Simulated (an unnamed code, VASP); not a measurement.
**Cross-check of Al3P7O22 (glassy 30Al2O3-70P2O5 (mol %)) between VASP and the unnamed code**

Wanted: the spread between two codes on one cell, functional and k mesh. Of the first pair: The structure shown is the start of the unnamed-code relaxation below; VASP solves that cell, so the two are compared at the walk's first step.

Calculated with the unnamed code; plane waves, with VASP 6.6.1 beside it; PBEsol.

## 1. The structure

The cell holds 128 atoms: 12 Al, 28 P and 88 O. Its edges and angles: a = 11.908 Å, b = 11.908 Å, c = 11.908 Å, α = 90.0°, β = 90.0°, γ = 90.0°. As first built, before any earlier steps moved the atoms or strained the cell (in the runner's words): 128 atoms (12 Al, 28 P, 88 O) placed at random at 2.49 g/cm^3, melted at 4000 K for 10 ps at fixed volume with the Morse and Coulomb pair potential with partial charges (Pedone, Malavasi, Menziani, Cormack and Segre, J. Phys. Chem. B 110, 11780 (2006)). Quenched from 4000 K to 300 K at 100 K/ps and fixed volume, held 10 ps at zero pressure.

## 2. The unnamed code: relaxation, PBEsol

The unnamed code runs on its default PAW (the set named soft_2) files.

The two programs are compared at the cell with which this relaxation starts, whose forces are those of its first step.

input.yaml reads:

```yaml
crystal:
  lattice:
    - [11.90826, 0.0, 0.0]
    - [0.0, 11.90826, 0.0]
    - [0.0, 0.0, 11.90826]
  atoms:
    - { symbol: Al, position: [0.90256, 0.24258, 0.73043] }
    - { symbol: Al, position: [0.16744, 0.69669, 0.33089] }
    - { symbol: Al, position: [0.00231, 0.54333, 0.02483] }
    - { symbol: Al, position: [0.55247, 0.22941, 0.83682] }
    - { symbol: Al, position: [0.50069, 0.25857, 0.45284] }
    - { symbol: Al, position: [0.62794, 0.74846, 0.77919] }
    - { symbol: Al, position: [0.29373, 0.26152, 0.22111] }
    - { symbol: Al, position: [0.56816, 0.61648, 0.15601] }
    - { symbol: Al, position: [0.84784, 0.17967, 0.29522] }
    - { symbol: Al, position: [0.14482, 0.14866, 0.75043] }
    - { symbol: Al, position: [0.11571, 0.34102, 0.62771] }
    - { symbol: Al, position: [0.33322, 0.39502, 0.79107] }
    - { symbol: P, position: [0.12785, 0.91288, 0.15446] }
    - { symbol: P, position: [0.51442, 0.84158, 0.01525] }
    - { symbol: P, position: [0.26886, 0.84141, 0.94805] }
    - { symbol: P, position: [0.25661, 0.57417, 0.9713] }
    - { symbol: P, position: [0.07733, 0.28671, 0.37455] }
    - { symbol: P, position: [0.86314, 0.97179, 0.1168] }
    - { symbol: P, position: [0.03145, 0.90557, 0.74864] }
    - { symbol: P, position: [0.39703, 0.84982, 0.62688] }
    - { symbol: P, position: [0.33804, 0.52546, 0.21378] }
    - { symbol: P, position: [0.75618, 0.59253, 0.34248] }
    - { symbol: P, position: [0.81971, 0.37123, 0.94681] }
    - { symbol: P, position: [0.82742, 0.74606, 0.9869] }
    - { symbol: P, position: [0.9885, 0.52105, 0.30435] }
    - { symbol: P, position: [0.7971, 0.99712, 0.70784] }
    - { symbol: P, position: [0.99614, 0.56575, 0.65464] }
    - { symbol: P, position: [0.59286, 0.49514, 0.91318] }
    - { symbol: P, position: [0.41615, 0.49322, 0.56198] }
    - { symbol: P, position: [0.62469, 0.25836, 0.20728] }
[... 92 atom lines left out ...]
    - { symbol: O, position: [0.24006, 0.02977, 0.42616] }
    - { symbol: O, position: [0.13843, 0.80398, 0.21984] }
    - { symbol: O, position: [0.90585, 0.92252, 0.71187] }
    - { symbol: O, position: [0.48086, 0.15469, 0.7242] }
    - { symbol: O, position: [0.04138, 0.23361, 0.69896] }
    - { symbol: O, position: [0.95235, 0.85923, 0.38476] }
kpoints:
  mp_grid: { grid: [1, 1, 1] }
hamiltonian:
  xc: pbesol
scf:
  occupations: { method: fermi_dirac, width: 0.05 }
output:
  forces: true
relax:
  f_tol: 0.05
  max_steps: 150
  cell: {}
```

Run with:

```
> dft run input.yaml --threads 4 --pin off --max-ram 8192MiB --backend cpu --events-out ev --progress --plain --runs-dir out
```

Numbers of over 12 decimals in the logs are rounded to 6 here.

The program printed:

```text
Engine: dft, x86_64-unknown-linux-gnu
Pseudopotentials: kind: paw
Pseudopotential: Al, paw, valence charge 3, recommended cutoff 420 eV (normal), Al.paw
Pseudopotential: P, paw, valence charge 5, recommended cutoff 420 eV (normal), P.paw
Pseudopotential: O, paw, valence charge 6, recommended cutoff 420 eV (normal), O.paw
Functional definition: PBEsol
  exchange = pbesol_x
  correlation = pbesol_c
Crystal: 128 atoms, lattice volume = 1688.671 Å³
Basis set: ecut = 420 eV, 32987 PW (Γ), exchange–correlation on 160×160×160 points (8 copies of the dense FFT grid, shifted against one another)
Bands: 480, of which v1, the nominal top of the filled ones, is band 352 counted from 1 (351 counted from 0)
Symmetry: 1 space group operations
Space group: P1 (ITA 1), of the structure as read, at distance tolerance 1.2e-4 Å
k-points: 1
Non-local potential: Al, projectors of the file, l = 0: 2, l = 1: 2, l = 2: 1
Non-local potential: P, projectors of the file, l = 0: 2, l = 1: 2, l = 2: 2
Non-local potential: O, projectors of the file, l = 0: 2, l = 1: 2, l = 2: 1
PAW form: soft (Blöchl's): semilocal exchange-correlation on the pseudo side does not see the compensation charge
PAW frozen core: Al, regenerated for the run's functional, and the local potential with it (the file was generated under x = pbe(κ = 0.804, μ = 0.219515), c = pbe(β = 0.066725))
PAW frozen core: P, regenerated for the run's functional, and the local potential with it (the file was generated under x = pbe(κ = 0.804, μ = 0.219515), c = pbe(β = 0.066725))
PAW frozen core: O, regenerated for the run's functional, and the local potential with it (the file was generated under x = pbe(κ = 0.804, μ = 0.219515), c = pbe(β = 0.066725))
PAW one-centre angular grid: Al, 110 points (default); XC on 64 Gauss nodes
PAW one-centre angular grid: P, 110 points (default); XC on 64 Gauss nodes
PAW one-centre angular grid: O, 110 points (default); XC on 64 Gauss nodes
Initial density: superposition of atomic densities (neutral atoms: chi_scale 0, normalization atom), corrected by the library's trained network
Initial wavefunctions: pseudopotential atomic-orbital guess
Functional: x = pbesol(κ = 0.804, μ = 0.123457), c = pbesol(β = 0.046)
SCF iter   1: F=—  HF=-76428.957477 eV  |F-HF|=—  |Δ(HF+E_count)|=         —  Δρ=1.17e-2  dr2=2.21e0  ethr=1.77e-3  ⟨swp⟩=7.0  Hψ=2532  notcnv=0  defer=107
preconditioner: auto → Resta (q_TF=auto, 2.358 Å⁻¹)  ε∞=3.1  [insulator: Δε(μ)=1.930 eV  Ē_g=16.407 eV  σ=0.050 eV  W_gap=1.00  n_scr=364 (ndim 8)  ℏωp=24.0 eV  f_vac=0.174  D(μ)=0.00/eV (n_scr^D=0)  ε∞_Penn≈3.1]
SCF iter   2: F=—  HF=-76428.356516 eV  |F-HF|=—  |Δ(HF+E_count)|=   6.01e-1  Δρ=2.92e-3  dr2=2.41e-1  ethr=3.14e-4  ⟨swp⟩=3.0  Hψ=807  notcnv=0  defer=120
SCF iter   3: F=—  HF=-76428.300286 eV  |F-HF|=—  |Δ(HF+E_count)|=   5.62e-2  Δρ=1.46e-3  dr2=8.56e-2  ethr=3.43e-5  ⟨swp⟩=3.0  Hψ=634  notcnv=0  defer=120
SCF iter   4: F=—  HF=-76428.274617 eV  |F-HF|=—  |Δ(HF+E_count)|=   2.57e-2  Δρ=1.02e-3  dr2=1.58e-2  ethr=1.22e-5  ⟨swp⟩=3.0  Hψ=823  notcnv=0  defer=120
SCF iter   5: F=—  HF=-76428.271573 eV  |F-HF|=—  |Δ(HF+E_count)|=   3.04e-3  Δρ=3.43e-4  dr2=1.95e-3  ethr=2.24e-6  ⟨swp⟩=3.0  Hψ=683  notcnv=0  defer=120
SCF iter   6: F=—  HF=-76428.271752 eV  |F-HF|=—  |Δ(HF+E_count)|=   1.79e-4  Δρ=1.24e-4  dr2=2.54e-4  ethr=2.77e-7  ⟨swp⟩=3.0  Hψ=684  notcnv=0  defer=120
SCF iter   7: F=—  HF=-76428.271816 eV  |F-HF|=—  |Δ(HF+E_count)|=   6.40e-5  Δρ=5.48e-5  dr2=4.59e-5  ethr=3.60e-8  ⟨swp⟩=2.0  Hψ=712  notcnv=0  defer=120
SCF iter   8: F=—  HF=-76428.272220 eV  |F-HF|=—  |Δ(HF+E_count)|=   4.04e-4  Δρ=1.62e-5  dr2=4.68e-6  ethr=6.52e-9  ⟨swp⟩=3.0  Hψ=801  notcnv=0  defer=120
SCF iter   9: F=—  HF=-76428.272227 eV  |F-HF|=—  |Δ(HF+E_count)|=   6.51e-6  Δρ=1.06e-5  dr2=1.65e-6  ethr=6.64e-10  ⟨swp⟩=3.0  Hψ=713  notcnv=0  defer=120
SCF iter  10: F=—  HF=-76428.272227 eV  |F-HF|=—  |Δ(HF+E_count)|=   4.91e-7  Δρ=2.89e-6  dr2=1.49e-7  ethr=2.35e-10  ⟨swp⟩=3.0  Hψ=663  notcnv=0  defer=120
SCF iter  11: F=-76428.272228 eV  HF=-76428.272228 eV  |F-HF|=8.72e-9  |Δ(HF+E_count)|=   2.13e-7  Δρ=1.57e-6  dr2=3.72e-8  ethr=1.42e-11  ⟨swp⟩=5.0  Hψ=1503  notcnv=0
SCF 1 converged in 11 iterations: F = -76428.272228 eV  dr2 = 3.72e-8
  greatest PAW one-centre occupation: 0.876 electrons in one spin orbital (limit 2), on the O atom at site 67 (counted from 0), in its partial waves of l = 0
relax step   1: F+E_penalty+E_count = -76428.27222753 eV  Δ(F+E_penalty+E_count) = +0.000e0 eV  max|allowed force component| = 5.308e0 eV/Å  Δτ_max = 0.0000 Å  P = +0.434 GPa  Ω = 1688.671 Å³  (11 SCF iters, dr2 threshold 1.00e-7 eV, accepted)
Crystal: 128 atoms, lattice volume = 1662.346 Å³
[...]
- { symbol: P, position: [0.776624, 0.601106, 0.362360] }
    - { symbol: P, position: [0.850430, 0.348671, 0.976763] }
    - { symbol: P, position: [0.798196, 0.756803, 0.986657] }
    - { symbol: P, position: [1.004942, 0.549005, 0.275650] }
    - { symbol: P, position: [0.791694, 0.982639, 0.684359] }
    - { symbol: P, position: [1.013332, 0.596921, 0.705690] }
    - { symbol: P, position: [0.631783, 0.489774, 0.925608] }
    - { symbol: P, position: [0.404920, 0.479418, 0.527028] }
    - { symbol: P, position: [0.593102, 0.252204, 0.210214] }
    - { symbol: P, position: [0.377101, 0.104185, 0.657336] }
    - { symbol: P, position: [0.293087, 0.00999162, 0.301043] }
    - { symbol: P, position: [0.677903, 0.318728, 0.653799] }
    - { symbol: P, position: [0.448899, 0.824016, 0.367967] }
    - { symbol: P, position: [0.170371, 0.768436, 0.605270] }
    - { symbol: P, position: [0.297052, 0.219967, 0.951901] }
    - { symbol: P, position: [0.840137, 0.858309, 0.370845] }
    - { symbol: P, position: [0.634371, 0.055058, 0.056810] }
    - { symbol: P, position: [0.638589, 0.567942, 0.578503] }
    - { symbol: P, position: [0.722946, 0.043266, 0.444323] }
    - { symbol: O, position: [0.153244, 0.248256, 0.291531] }
    - { symbol: O, position: [0.495384, 0.770302, 0.694862] }
    - { symbol: O, position: [0.817292, 0.722615, 0.393932] }
    - { symbol: O, position: [0.306805, 0.541103, 0.468068] }
    - { symbol: O, position: [0.140384, 0.571876, 1.021726] }
    - { symbol: O, position: [0.631704, 0.113962, 0.174959] }
    - { symbol: O, position: [0.405369, 0.152275, 0.975463] }
    - { symbol: O, position: [0.519029, 0.568287, 0.519390] }
    - { symbol: O, position: [0.356104, 0.737563, 0.377547] }
    - { symbol: O, position: [0.628526, 0.521503, 0.051278] }
    - { symbol: O, position: [0.616887, 0.132561, 0.949565] }
    - { symbol: O, position: [-0.017634, 0.612599, 0.161959] }
    - { symbol: O, position: [0.709277, 0.738054, 0.079385] }
    - { symbol: O, position: [0.034188, 0.490380, 0.634151] }
    - { symbol: O, position: [0.298836, 0.796623, 0.635523] }
    - { symbol: O, position: [0.755531, 0.428332, 0.912981] }
    - { symbol: O, position: [0.271289, 0.591184, 0.233187] }
    - { symbol: O, position: [0.364939, 0.888626, 1.014842] }
    - { symbol: O, position: [0.941602, 0.243009, 0.304723] }
    - { symbol: O, position: [0.791707, 0.058590, 0.562201] }
    - { symbol: O, position: [0.695571, 0.597877, 0.265076] }
    - { symbol: O, position: [0.671490, 0.674463, 0.635119] }
    - { symbol: O, position: [0.212703, 0.979624, 0.189078] }
    - { symbol: O, position: [0.291501, 0.707505, 0.945394] }
[...]
- { symbol: O, position: [0.249599, 0.096206, 0.660361] }
    - { symbol: O, position: [0.925444, 0.673487, 0.654606] }
    - { symbol: O, position: [0.237337, -0.011505, 0.412705] }
    - { symbol: O, position: [0.162085, 0.775446, 0.255108] }
    - { symbol: O, position: [0.902432, 0.910597, 0.677555] }
    - { symbol: O, position: [0.434887, 0.165400, 0.752415] }
    - { symbol: O, position: [0.014614, 0.226980, 0.683817] }
    - { symbol: O, position: [0.950034, 0.893804, 0.412040] }
```

It took 20 min on 4 threads of Intel Xeon Platinum 8259CL at 2.50GHz (Skylake/Cascade Lake), shared host; peak memory 2.5 GiB.

## 3. VASP: single point, PBEsol, start cell, pair 1

The same cell, functional, mesh and smearing now go to VASP, with its own data sets.

Lines of VASP's logs that name or quote its potential files are left out.

INCAR reads:

```
SYSTEM = Al3P7O22
PREC = Accurate
ENCUT = 520
EDIFF = 1E-06
NELM = 120
ISMEAR = -1
SIGMA = 0.05
LREAL = Auto
ALGO = Normal
GGA = PS
NBANDS = 448
LORBIT = 11
LWAVE = .FALSE.
LCHARG = .FALSE.
ISIF = 2
LASPH = .TRUE.
GGA_COMPAT = .FALSE.
EFERMI = MIDGAP
NCORE = 4
```

POSCAR reads:

```
Al3P7O22
1.0
   11.9082600000      0.0000000000      0.0000000000
    0.0000000000     11.9082600000      0.0000000000
    0.0000000000      0.0000000000     11.9082600000
Al P O
12 28 88
Direct
    0.9025583922      0.2425795204      0.7304341692
    0.1674383999      0.6966928838      0.3308879719
    0.0023093214      0.5433287483      0.0248315035
    0.5524736611      0.2294121895      0.8368225081
    0.5006860784      0.2585684223      0.4528369384
    0.6279422854      0.7484636714      0.7791902427
    0.2937288907      0.2615159562      0.2211070299
    0.5681602518      0.6164796536      0.1560093582
    0.8478400707      0.1796736047      0.2952236515
    0.1448238450      0.1486615173      0.7504286940
    0.1157095999      0.3410237936      0.6277071545
    0.3332224859      0.3950199273      0.7910727512
    0.1278524318      0.9128789596      0.1544642122
    0.5144160440      0.8415839090      0.0152499190
    0.2688637971      0.8414075608      0.9480478256
    0.2566117972      0.5741728850      0.9713005930
    0.0773328765      0.2867085536      0.3745467432
    0.8631403748      0.9717876499      0.1168012791
    0.0314487591      0.9055731064      0.7486400196
    0.3970269376      0.8498218883      0.6268757988
    0.3380426695      0.5254587992      0.2137759841
    0.7561810038      0.5925298910      0.3424765667
    0.8197083369      0.3712297179      0.9468133884
    0.8274172717      0.7460619771      0.9869032084
    0.9884987395      0.5210500946      0.3043517693
    0.7971021795      0.9971230054      0.7078364093
    0.9961404941      0.5657501600      0.6546380412
    0.5928573948      0.4951437070      0.9131812708
    0.4161481190      0.4932206720      0.5619796679
    0.6246924404      0.2583584839      0.2072762939
[... 92 atom lines left out ...]
    0.2400602607      0.0297692526      0.4261579777
    0.1384333228      0.8039797586      0.2198390025
    0.9058502250      0.9225193269      0.7118672249
    0.4808595042      0.1546909456      0.7242032001
    0.0413830400      0.2336109558      0.6989602175
    0.9523473623      0.8592271247      0.3847581427
```

KPOINTS reads:

```
Automatic mesh
0
Gamma
1 1 1
0 0 0
```

The projector-augmented-wave data sets are Al, P and O (PBE family, release 64).

Run with:

```
> mpirun -np 16 vasp_gam
```

The program printed:

```text
[banner, memory and clock lines left out]
running   16 mpi-ranks, on    1 nodes
[...]
|                                                                             |
|               ----> ADVICE to this user running VASP <----                  |
|                                                                             |
|     You enforced a specific xc type in the INCAR file but a different       |
|     [... a line on the potential file left out ...]
|     I HOPE YOU KNOW WHAT YOU ARE DOING!                                     |
|                                                                             |

 LDA part: xc-table for (Slater+PW92), standard interpolation
 POSCAR, INCAR and KPOINTS ok, starting setup
[...]
entering main loop
       N       E                     dE             d eps       ncg     rms          rms(c)
DAV:   1     0.666407639646E+04    0.66641E+04   -0.42433E+05   912   0.155E+03
DAV:   2    -0.516759467260E+03   -0.71808E+04   -0.69453E+04  1096   0.383E+02
DAV:   3    -0.107309507192E+04   -0.55634E+03   -0.55225E+03  1072   0.114E+02
DAV:   4    -0.108455735869E+04   -0.11462E+02   -0.11401E+02  1080   0.174E+01
[...]
DAV:  17    -0.951669865189E+03    0.26292E-04   -0.20275E-04  1128   0.515E-02    0.220E-02
DAV:  18    -0.951669873089E+03   -0.79001E-05   -0.14926E-04  1064   0.232E-02    0.244E-02
DAV:  19    -0.951669873292E+03   -0.20287E-06   -0.73200E-06  1048   0.454E-03
   1 F= -.95166987E+03 E0= -.95166823E+03  d E =-.329594E-02
```

OUTCAR, selected parts (step 3):

```text
  Total       14.4469724    -11.1926487     -0.9025858      7.4628801      3.0084588     -4.9768867
  in kB       13.7070028    -10.6193646     -0.8563556      7.0806336      2.8543665     -4.7219721
  external PRESSURE =       0.7437608 kB  Pullay stress =       0.0000000 kB

 POSITION                                       TOTAL-FORCE (eV/Angst)
 -----------------------------------------------------------------------------------
     10.74790      2.88870      8.69820        -2.519244      0.196589      0.019440
      1.99390      8.29640      3.94030         1.831403      1.057427      0.052057
      0.02750      6.47010      0.29570        -3.133891      0.828850      0.413734
      6.57900      2.73190      9.96510        -0.759691      1.752931     -0.452802
      5.96230      3.07910      5.39250         1.410259      2.082491     -0.773223
      7.47770      8.91290      9.27880         1.433679     -0.517753      1.603609
[...]
6.87670      4.06430      1.50480         0.233171     -0.649056      0.263992
      0.51900      4.86770      4.03400        -0.670034      1.919035     -0.182520
     10.24490      6.11080      3.95150        -2.042134     -0.234310      0.701227
      2.01610      2.09720     10.63740        -2.029162     -0.036149      0.283586
     11.88000      6.61360      9.28810        -0.277475      0.645508      0.639651
      8.92890     10.83280      4.83580        -1.372219     -2.148993      0.928643
      8.35980      6.89390      5.44730         0.248787     -0.081814      0.213733
[...]
-----------------------------------------------------------------------------------
    total drift:                                0.014409     -0.008852     -0.005236

  FREE ENERGIE OF THE ION-ELECTRON SYSTEM (eV)
  ---------------------------------------------------
  free  energy   TOTEN  =      -951.6698732919 eV

  energy  without entropy=     -951.6665773514  energy(sigma->0) =     -951.66822532

[... 3 further parts left out ...]
[key lines of the parts left out:]
E-fermi :   3.4425
```

The run ends at a pressure of 0.07 GPa, with forces up to 5.6 eV/Å.

## 4. Differences

Known differences besides the potentials themselves: the cutoff is 420 eV in the unnamed code and 520 eV in VASP (PREC = Accurate, projectors in real space); the unnamed code makes its cores anew for this functional, VASP keeps those of its PBE data sets. Total energies have different zeros and are not compared.

Forces on 8 of the 128 atoms, those with the largest forces and the largest differences (eV/Å; atoms numbered as in POSCAR):

| atom | unnamed code x, y, z | VASP x, y, z |
| --- | --- | --- |
| P14 | 2.432, -3.800, -2.474 | 2.362, -3.687, -2.459 |
| P15 | -0.813, -0.565, -3.948 | -0.745, -0.582, -3.739 |
| P19 | 0.891, -1.529, 4.395 | 0.885, -1.462, 4.200 |
| P24 | -3.156, -4.800, 0.161 | -3.013, -4.676, 0.181 |
| P32 | -1.537, -0.922, 4.638 | -1.461, -0.914, 4.474 |
| P36 | 2.866, -3.659, -1.193 | 2.804, -3.539, -1.138 |
| P37 | 4.510, 2.451, 1.729 | 4.304, 2.394, 1.628 |
| O89 | 1.841, 5.308, 1.261 | 1.782, 5.184, 1.221 |

The forces differ by 49 meV/Å r.m.s., which is 3.3 % of the r.m.s. force of 1.493 eV/Å (both taken over all components).

## 5. The unnamed code: relaxation, PBEsol

This run makes the geometry at which the two programs are then compared. The cell compared in this pair holds 1584.17 Å³, against 1688.67 Å³ for the pair before.

The structure compared here is the end of the unnamed-code relaxation.

This is the run of step 2 again, met here at its other cell.

(Part 1 of 2 ends here.)

[Lines on the potential files, build, host, timing and source positions are cut from VASP's logs without a mark.]

[Logs are printed without paths, hosts, clocks, repeated set-up lines and the standing remarks that a program may print on its own settings, such as how far it seeks lower states.]

[Hosts, paths, dates, database ids (printed as entryN), source tags and the programs' standing remarks are cut or masked in the printed files.]

[VASP runs that did not converge can be left out without a line of their own.]
